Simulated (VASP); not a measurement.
# NaTeO3 (Pm-3m) in VASP: a series of runs

One crystal, NaTeO3, is run at these levels: PBEsol; tasks: single point.

Everything below comes from runs of VASP 6.6.1. Logs are shortened: lines on timing, memory, paths and dates and some standing lists are left out, and cuts for length are marked.

### 1 Starting point

Symmetry: Pm-3m, No. 221, cubic system. Conventional cell: a = 3.997 Å, b = 3.997 Å, c = 3.997 Å, α = 90.00°, β = 90.00°, γ = 90.00°. Na (site symmetry m-3m) has 12 O at 2.83 Å as nearest neighbours. Te (site symmetry m-3m) has 6 O at 2.00 Å as nearest neighbours. O (site symmetry 4/mmm) is surrounded by 2 Te at 2.00 Å.

The cell comes from a database or a generator and needn't be the stable form of this composition.

### 2 Single point, PBEsol

Input file INCAR:

```
SYSTEM = NaTeO3
  PREC = Accurate
  ENCUT = 520
  EDIFF = 1E-7
  ISMEAR = -1
  SIGMA = 0.15
  LREAL = .FALSE.
  LASPH = .TRUE.
  NELM = 100
  ALGO = Fast
  ISIF = 2
  LWAVE = .FALSE.
  LCHARG = .FALSE.
  GGA = PS
  NBANDS = 24
```

Input file KPOINTS:

```
regular mesh
0
G
  6 6 6
  0 0 0
```

Input file POSCAR:

```
NaTeO3
1.0
    3.9974351574      0.0000000000      0.0000000000
    0.0000000000      3.9974351574      0.0000000000
    0.0000000000      0.0000000000      3.9974351574
Na Te O
1 1 3
Direct
    0.0000000000      0.0000000000      0.0000000000
    0.5000000000      0.5000000000      0.5000000000
    0.5000000000      0.5000000000      0.0000000000
    0.5000000000      0.0000000000      0.5000000000
    0.0000000000      0.5000000000      0.5000000000
```

Potentials or basis: VASP PAW PBE potentials, release 64 (Na_pv, Te, O).

On the command line:

```console
cat potpaw_PBE.64/Na_pv/POTCAR potpaw_PBE.64/Te/POTCAR potpaw_PBE.64/O/POTCAR > POTCAR
mpirun -np 1 vasp_std > vasp.out
```

OUTCAR:

```text
SYSTEM = NaTeO3
   PREC = Accurate
   ENCUT = 520
   EDIFF = 1E-7
   ISMEAR = -1
   LREAL = .FALSE.
   LASPH = .TRUE.
   NELM = 100
   ISIF = 2
   GGA = PS

 ion  position               nearest neighbor table
   1  0.000  0.000  0.000-
   2  0.500  0.500  0.500-   3 2.00   4 2.00   5 2.00   3 2.00   4 2.00   5 2.00
   3  0.500  0.500  0.000-   2 2.00   2 2.00
   4  0.500  0.000  0.500-   2 2.00   2 2.00
   5  0.000  0.500  0.500-   2 2.00   2 2.00

  LATTYP: Found a simple cubic cell.
 ALAT       =     3.9974351574

  Lattice vectors:

 A1 = (   3.9974351574,   0.0000000000,   0.0000000000)
 A2 = (   0.0000000000,   3.9974351574,   0.0000000000)
 A3 = (   0.0000000000,   0.0000000000,   3.9974351574)

Analysis of symmetry for initial positions (statically):
=====================================================================
 Subroutine PRICEL returns:
 Original cell was already a primitive cell.

 Routine SETGRP: Setting up the symmetry group for a
 simple cubic supercell.

 Subroutine GETGRP returns: Found 48 space group operations
 (whereof 48 operations were pure point group operations)
 out of a pool of 48 trial point group operations.

The static configuration has the point symmetry O_h .

Analysis of symmetry for dynamics (positions and initial velocities):
=====================================================================
 Subroutine PRICEL returns:
 Original cell was already a primitive cell.

 Routine SETGRP: Setting up the symmetry group for a
 simple cubic supercell.

 Subroutine GETGRP returns: Found 48 space group operations
 (whereof 48 operations were pure point group operations)
 out of a pool of 48 trial point group operations.

The dynamic configuration has the point symmetry O_h .

 Subroutine INISYM returns: Found 48 space group operations
 (whereof 48 operations are pure point group operations),
 and found     1 'primitive' translations

----------------------------------------------------------------------------------------

                                     Primitive cell

  volume of cell :      63.8770

  direct lattice vectors                    reciprocal lattice vectors
     3.997435157  0.000000000  0.000000000     0.250160406  0.000000000  0.000000000
     0.000000000  3.997435157  0.000000000     0.000000000  0.250160406  0.000000000
     0.000000000  0.000000000  3.997435157     0.000000000  0.000000000  0.250160406

  length of vectors
     3.997435157  3.997435157  3.997435157     0.250160406  0.250160406  0.250160406

  position of ions in fractional coordinates (direct lattice)
     0.000000000  0.000000000  0.000000000
     0.500000000  0.500000000  0.500000000
     0.500000000  0.500000000  0.000000000
     0.500000000  0.000000000  0.500000000
     0.000000000  0.500000000  0.500000000

  ion indices of the primitive-cell ions
   primitive index   ion index
                 1           1
                 2           2
                 3           3
                 4           4
                 5           5

----------------------------------------------------------------------------------------

 KPOINTS: regular mesh

Automatic generation of k-mesh.
 Grid dimensions read from file:
 generate k-points for:    6    6    6

 Generating k-lattice:

  Cartesian coordinates                     Fractional coordinates (reciprocal lattice)
     0.041693401  0.000000000  0.000000000     0.166666667  0.000000000  0.000000000
     0.000000000  0.041693401  0.000000000     0.000000000  0.166666667  0.000000000
     0.000000000  0.000000000  0.041693401     0.000000000  0.000000000  0.166666667

  Length of vectors
     0.041693401  0.041693401  0.041693401

  Shift w.r.t. Gamma in fractional coordinates (k-lattice)
     0.000000000  0.000000000  0.000000000

 Subroutine IBZKPT returns following result:
 ===========================================

 Found     20 irreducible k-points:

 Following reciprocal coordinates:
            Coordinates               Weight
  0.000000  0.000000  0.000000      1.000000
  0.166667  0.000000  0.000000      6.000000
  0.333333  0.000000  0.000000      6.000000
  0.500000  0.000000  0.000000      3.000000
  0.166667  0.166667  0.000000     12.000000
  0.333333  0.166667  0.000000     24.000000
[... 12 lines left out ...]
  0.500000  0.500000  0.333333      6.000000
  0.500000  0.500000  0.500000      1.000000
   k-points           NKPTS =     20   k-points in BZ     NKDIM =     20   number of bands    NBANDS=     24
   number of dos      NEDOS =    301   number of ions     NIONS =      5
   total plane-waves  NPLWV =  27000
   dimension x,y,z NGX =    30 NGY =   30 NGZ =   30
   dimension x,y,z NGXF=    60 NGYF=   60 NGZF=   60
   ions per type =               1   1   3
   NGX,Y,Z   is equivalent  to a cutoff of  12.48, 12.48, 12.48 a.u.
   NGXF,Y,Z  is equivalent  to a cutoff of  24.95, 24.95, 24.95 a.u.
 SYSTEM =  NaTeO3
   PREC   = accura    normal or accurate (medium, high low for compatibility)
   ISTART =      0    job   : 0-new  1-cont  2-samecut
   ICHARG =      2    charge: 1-file 2-atom 10-const
   ISPIN  =      1    spin polarized calculation?
   LNONCOLLINEAR =      F non collinear calculations
   LSORBIT =      F    spin-orbit coupling
   LASPH  =      T    aspherical Exc in radial PAW
   ENCUT  =  520.0 eV  38.22 Ry    6.18 a.u.   7.43  7.43  7.43*2*pi/ulx,y,z
   NELM   =    100;   NELMIN=  2; NELMDL= -5     # of ELM steps
   EDIFF  = 0.1E-06   stopping-criterion for ELM
   LREAL  =      F    real-space projection
   EDIFFG = 0.1E-05   stopping-criterion for IOM
   NSW    =      0    number of steps for IOM
   IBRION =     -1    ionic relax: 0-MD 1-quasi-New 2-CG
   NFREE  =      0    steps in history (QN), initial steepest desc. (CG)
   ISIF   =      2    stress and relaxation
   ISYM   =      2    0-nonsym 1-usesym 2-fastsym
   POTIM  = 0.5000    time-step for ionic-motion
   TEBEG  =    0.0;   TEEND  =   0.0 temperature during run
   PSTRESS=    0.0 pullay stress
   NELECT =      31.0000    total number of electrons
   NUPDOWN=      -1.0000    fix difference up-down
   EMIN   =  10.00;   EMAX   =-10.00  energy-range for DOS
   EFERMI =   0.00;   METHOD = LEGACY
   ISMEAR =    -1;   SIGMA  =   0.15  broadening in eV -4-tet -1-fermi 0-gaus
   EFERMI_NEDOS =   21; number of points for ismear=-14 and -15
   IALGO  =     68    algorithm
   IMIX   =      4    mixing-type and parameters
     AMIX     =   0.40;   BMIX     =  1.00
     AMIX_MAG =   1.60;   BMIX_MAG =  1.00
  volume/ion in A,a.u.               =      12.78        86.21
  Fermi-wavevector in a.u.,A,eV,Ry     =   1.286512  2.431156 22.519194  1.655114
  Thomas-Fermi vector in A             =   2.418582
   LORBIT       =      0    0 simple, 1 ext, 2 COOP (PROOUT), +10 PAW based schemes
   GGA     = PS    functional components
   LHFCALC =     F    Hartree Fock is set to
   AEXX    =    0.0000 exact exchange contribution
   IVDW    =     0    specifies the selected vdW correction
   LEPSILON=     F    determine dielectric tensor
   LRPA    =     F    only Hartree local field effects (RPA)
 non-spin polarized calculation
 RMM-DIIS sequential band-by-band and
  energy-cutoff  :      520.00
  volume of cell :       63.88
 maximum number of plane-waves:      1743
 NGX is ok and might be reduce to    30
   NGX = 15   NGY = 15   NGZ = 15

 number of electron      30.9999965 magnetization

 Free energy of the ion-electron system (eV)
  ---------------------------------------------------
  ext. energy  EPLUGINS =         0.00000000
  ---------------------------------------------------
  free energy    TOTEN  =       -26.73056586 eV

  energy without entropy =      -26.67687254  energy(sigma->0) =      -26.70371920

 E-fermi :   5.6460     XC(G=0): -10.3440

 val. band max:        5.6067574637   @ k =   0.3333   0.3333   0.1667
 cond. band min:       5.8315930389   @ k =   0.5000   0.1667   0.0000
 fundamental gap:      0.2248355752
 Fermi energy:         5.6459808267

 k-point     1 :       0.0000    0.0000    0.0000
  band No.  band energies     occupation
      1     -17.8075      2.00000
      2     -17.8075      2.00000
      3     -17.8075      2.00000
      4     -15.8625      2.00000
      5     -12.4130      2.00000
      6     -12.4130      2.00000
[... 16 lines left out ...]
     23      14.8234      0.00000
     24      14.8234      0.00000

 k-point     2 :       0.1667    0.0000    0.0000
  band No.  band energies     occupation
      1     -17.8162      2.00000
      2     -17.8071      2.00000
      3     -17.8071      2.00000
      4     -15.7221      2.00000
      5     -12.6646      2.00000
      6     -12.4077      2.00000
[... 16 lines left out ...]
     23      15.3548      0.00000
     24      15.3579      0.00000

 k-point     3 :       0.3333    0.0000    0.0000
  band No.  band energies     occupation
      1     -17.8324      2.00000
      2     -17.8062      2.00000
      3     -17.8062      2.00000
      4     -15.3595      2.00000
      5     -13.2449      2.00000
      6     -12.3972      2.00000
[... 16 lines left out ...]
     23      15.5628      0.00000
     24      16.0136      0.00000
[... 406 lines left out ...]
 k-point    19 :       0.5000    0.5000    0.3333
  band No.  band energies     occupation
      1     -17.8179      2.00000
      2     -17.8179      2.00000
      3     -17.8130      2.00000
      4     -13.7304      2.00000
      5     -13.5494      2.00000
      6     -13.5494      2.00000
[... 16 lines left out ...]
     23      15.5055      0.00000
     24      18.7277      0.00000

 k-point    20 :       0.5000    0.5000    0.5000
  band No.  band energies     occupation
      1     -17.8159      2.00000
      2     -17.8159      2.00000
      3     -17.8159      2.00000
      4     -13.5441      2.00000
      5     -13.5441      2.00000
      6     -13.5441      2.00000
[... 16 lines left out ...]
     23      15.5334      0.00000
     24      19.1224      0.00000

------------------------ aborting loop because EDIFF is reached ----------------------------------------

  FORCE on cell =-STRESS in cart. coord.  units (eV):
  Direction    XX          YY          ZZ          XY          YZ          ZX
  --------------------------------------------------------------------------------------
  -------------------------------------------------------------------------------------
  Total        1.7097299      1.7097299      1.7097299     -0.0000000     -0.0000000      0.0000000
  in kB       42.8838546     42.8838546     42.8838546     -0.0000000     -0.0000000      0.0000000
  external PRESSURE =      42.8838546 kB  Pullay stress =       0.0000000 kB

 VOLUME and BASIS-vectors are now :
 -----------------------------------------------------------------------------
  energy-cutoff  :      520.00
  volume of cell :       63.88
      direct lattice vectors                 reciprocal lattice vectors
     3.997435157  0.000000000  0.000000000     0.250160406  0.000000000  0.000000000
     0.000000000  3.997435157  0.000000000     0.000000000  0.250160406  0.000000000
     0.000000000  0.000000000  3.997435157     0.000000000  0.000000000  0.250160406

 POSITION                                       TOTAL-FORCE (eV/Angst)
 -----------------------------------------------------------------------------------
      0.00000      0.00000      0.00000         0.000000      0.000000      0.000000
      1.99872      1.99872      1.99872         0.000000      0.000000      0.000000
      1.99872      1.99872      0.00000         0.000000      0.000000      0.000000
      1.99872      0.00000      1.99872         0.000000      0.000000      0.000000
      0.00000      1.99872      1.99872         0.000000      0.000000      0.000000
 -----------------------------------------------------------------------------------
    total drift:                                0.000000      0.000000     -0.000000

  FREE ENERGIE OF THE ION-ELECTRON SYSTEM (eV)
  ---------------------------------------------------
  free  energy   TOTEN  =       -26.7305658641 eV

  energy  without entropy=      -26.6768725425  energy(sigma->0) =      -26.70371920
```

Run time: 36 s. Hardware: 1 thread of Intel Xeon Platinum 8259CL at 2.50GHz (Skylake/Cascade Lake), shared host; peak memory 0.18 GiB.

Results:

```yaml
Free_energy: -26.7306 eV
Pressure: 4.3 GPa
Band_gap_on_the_k_mesh: none (metal or under the smearing width)
```

Levels at points of the mesh, in eV from the Fermi level:
```csv
k point,band 12,band 13,band 14,band 15,band 16,band 17,band 18,band 19
"(0.00, 0.00, 0.00)",-3.16,-3.16,-2.95,-2.95,-2.95,3.13,9.03,9.03
"(0.50, 0.00, 0.00)",-3.53,-3.30,-3.05,-3.05,-0.08,4.97,6.12,6.53
"(0.50, 0.50, 0.00)",-4.15,-3.50,-3.50,-1.86,2.36,3.65,3.65,6.92
"(0.50, 0.50, 0.50)",-4.32,-1.84,-1.84,-1.84,2.19,2.19,2.19,4.56
```

Caveat: the PAW data sets were made with another functional, which shifts forces and pressure a little; an odd number of electrons without spin polarisation forces a metal; a magnetic or distorted state may lie lower. Spin-orbit coupling is left out, which matters for the levels of Te.

[end of part 1 of 2]
